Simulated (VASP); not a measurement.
# SiO2 (Quartz): pressure against volume, fitted and tested on a withheld row

System: SiO2 (Quartz), 3 Si and 6 O in the cell, space group P3_121. From the study “SiO2 (Quartz): structure and properties in VASP”.

Method: r2SCAN; plane waves and PAW (Si, O) (VASP 6.6.1). Settings shared by all rows: PAW datasets (Si, O), PAW release PBE 64, 5×5×4 k-mesh, ENCUT 520 eV, ISMEAR 0, SIGMA 0.05 eV. Semilocal functionals usually underestimate gaps. No search among competing phases was made, and a listed structure need not be the one stable at ambient conditions. All values are for a static lattice at zero temperature.

Each row is one run; the cell is scaled evenly and the fractional positions agree within 0.0002.

The table, with one value held back:

```
volume (Å³/atom)  pressure (GPa)
           11.92           13.99
          12.174            8.86
          12.427            4.20
          12.681           -0.02
          12.935           -3.84
          13.188           -7.29
          13.442               ?
```

Fit the rows given and predict the pressure at volume = 13.442 Å³/atom.

**Law.** The bulk modulus is B = −dP/d ln V, and it changes with volume, so the pressure is fitted as a parabola in u = ln(V/12.681). In symbols, P = c0 + c1 u + c2 u², with pressure in GPa.

**Fit.** Least squares on 6 rows gives c0 = -0.024717, c1 = -201.126 and c2 = 408.291.

```
volume (Å³/atom)          u  computed     fit  computed − fit
           11.92  -0.061887     13.99  13.986           0.004
          12.174  -0.040802      8.86   8.861          -0.001
          12.427  -0.020233      4.20   4.212          -0.012
          12.681          0     -0.02  -0.025           0.005
          12.935   0.019832     -3.84  -3.853           0.013
          13.188   0.039203     -7.29  -7.282          -0.008
```

At V = 12.681, where u = 0, the slope gives B = −dP/d ln V = 201 GPa. The fit crosses zero pressure at u = -1.2e-4, V = 12.68 Å³/atom.

Shape and fractional positions are held, so this modulus can lie above that of a cell free to relax.

**Prediction.** At volume = 13.442 Å³/atom, u = 0.058279, so the law predicts -10.359 GPa. The computed value is -10.43 GPa, 0.071 below the prediction (0.7 % of it). The row lies beyond the fitted rows, so this is an extrapolation. The miss is 8.5 times the rms residual of the fit, 0.008.

Measured cost of this study's runs, whether or not they are used above (VASP, SCF, r2SCAN, SiO2, 9 atoms, k-mesh 5×5×4, cutoff 520 eV): 7 runs, 17 to 28 s each, on 8 MPI ranks of Intel Xeon 6975P-C (Granite Rapids), shared host.

[Lines on the potential files, build, host, timing and source positions are cut from VASP's logs without a mark.]

[Logs are printed without paths, hosts, clocks, repeated set-up lines and the standing remarks that a program may print on its own settings, such as how far it seeks lower states.]

[Hosts, paths, dates, database ids (printed as entryN), source tags and the programs' standing remarks are cut or masked in the printed files.]

[A measured line is paired with the nearest computed mode of its activity, which favours agreement.]

[In band tables of VASP the shares of atoms and orbitals are scaled to a sum of 1 inside the atoms' spheres.]
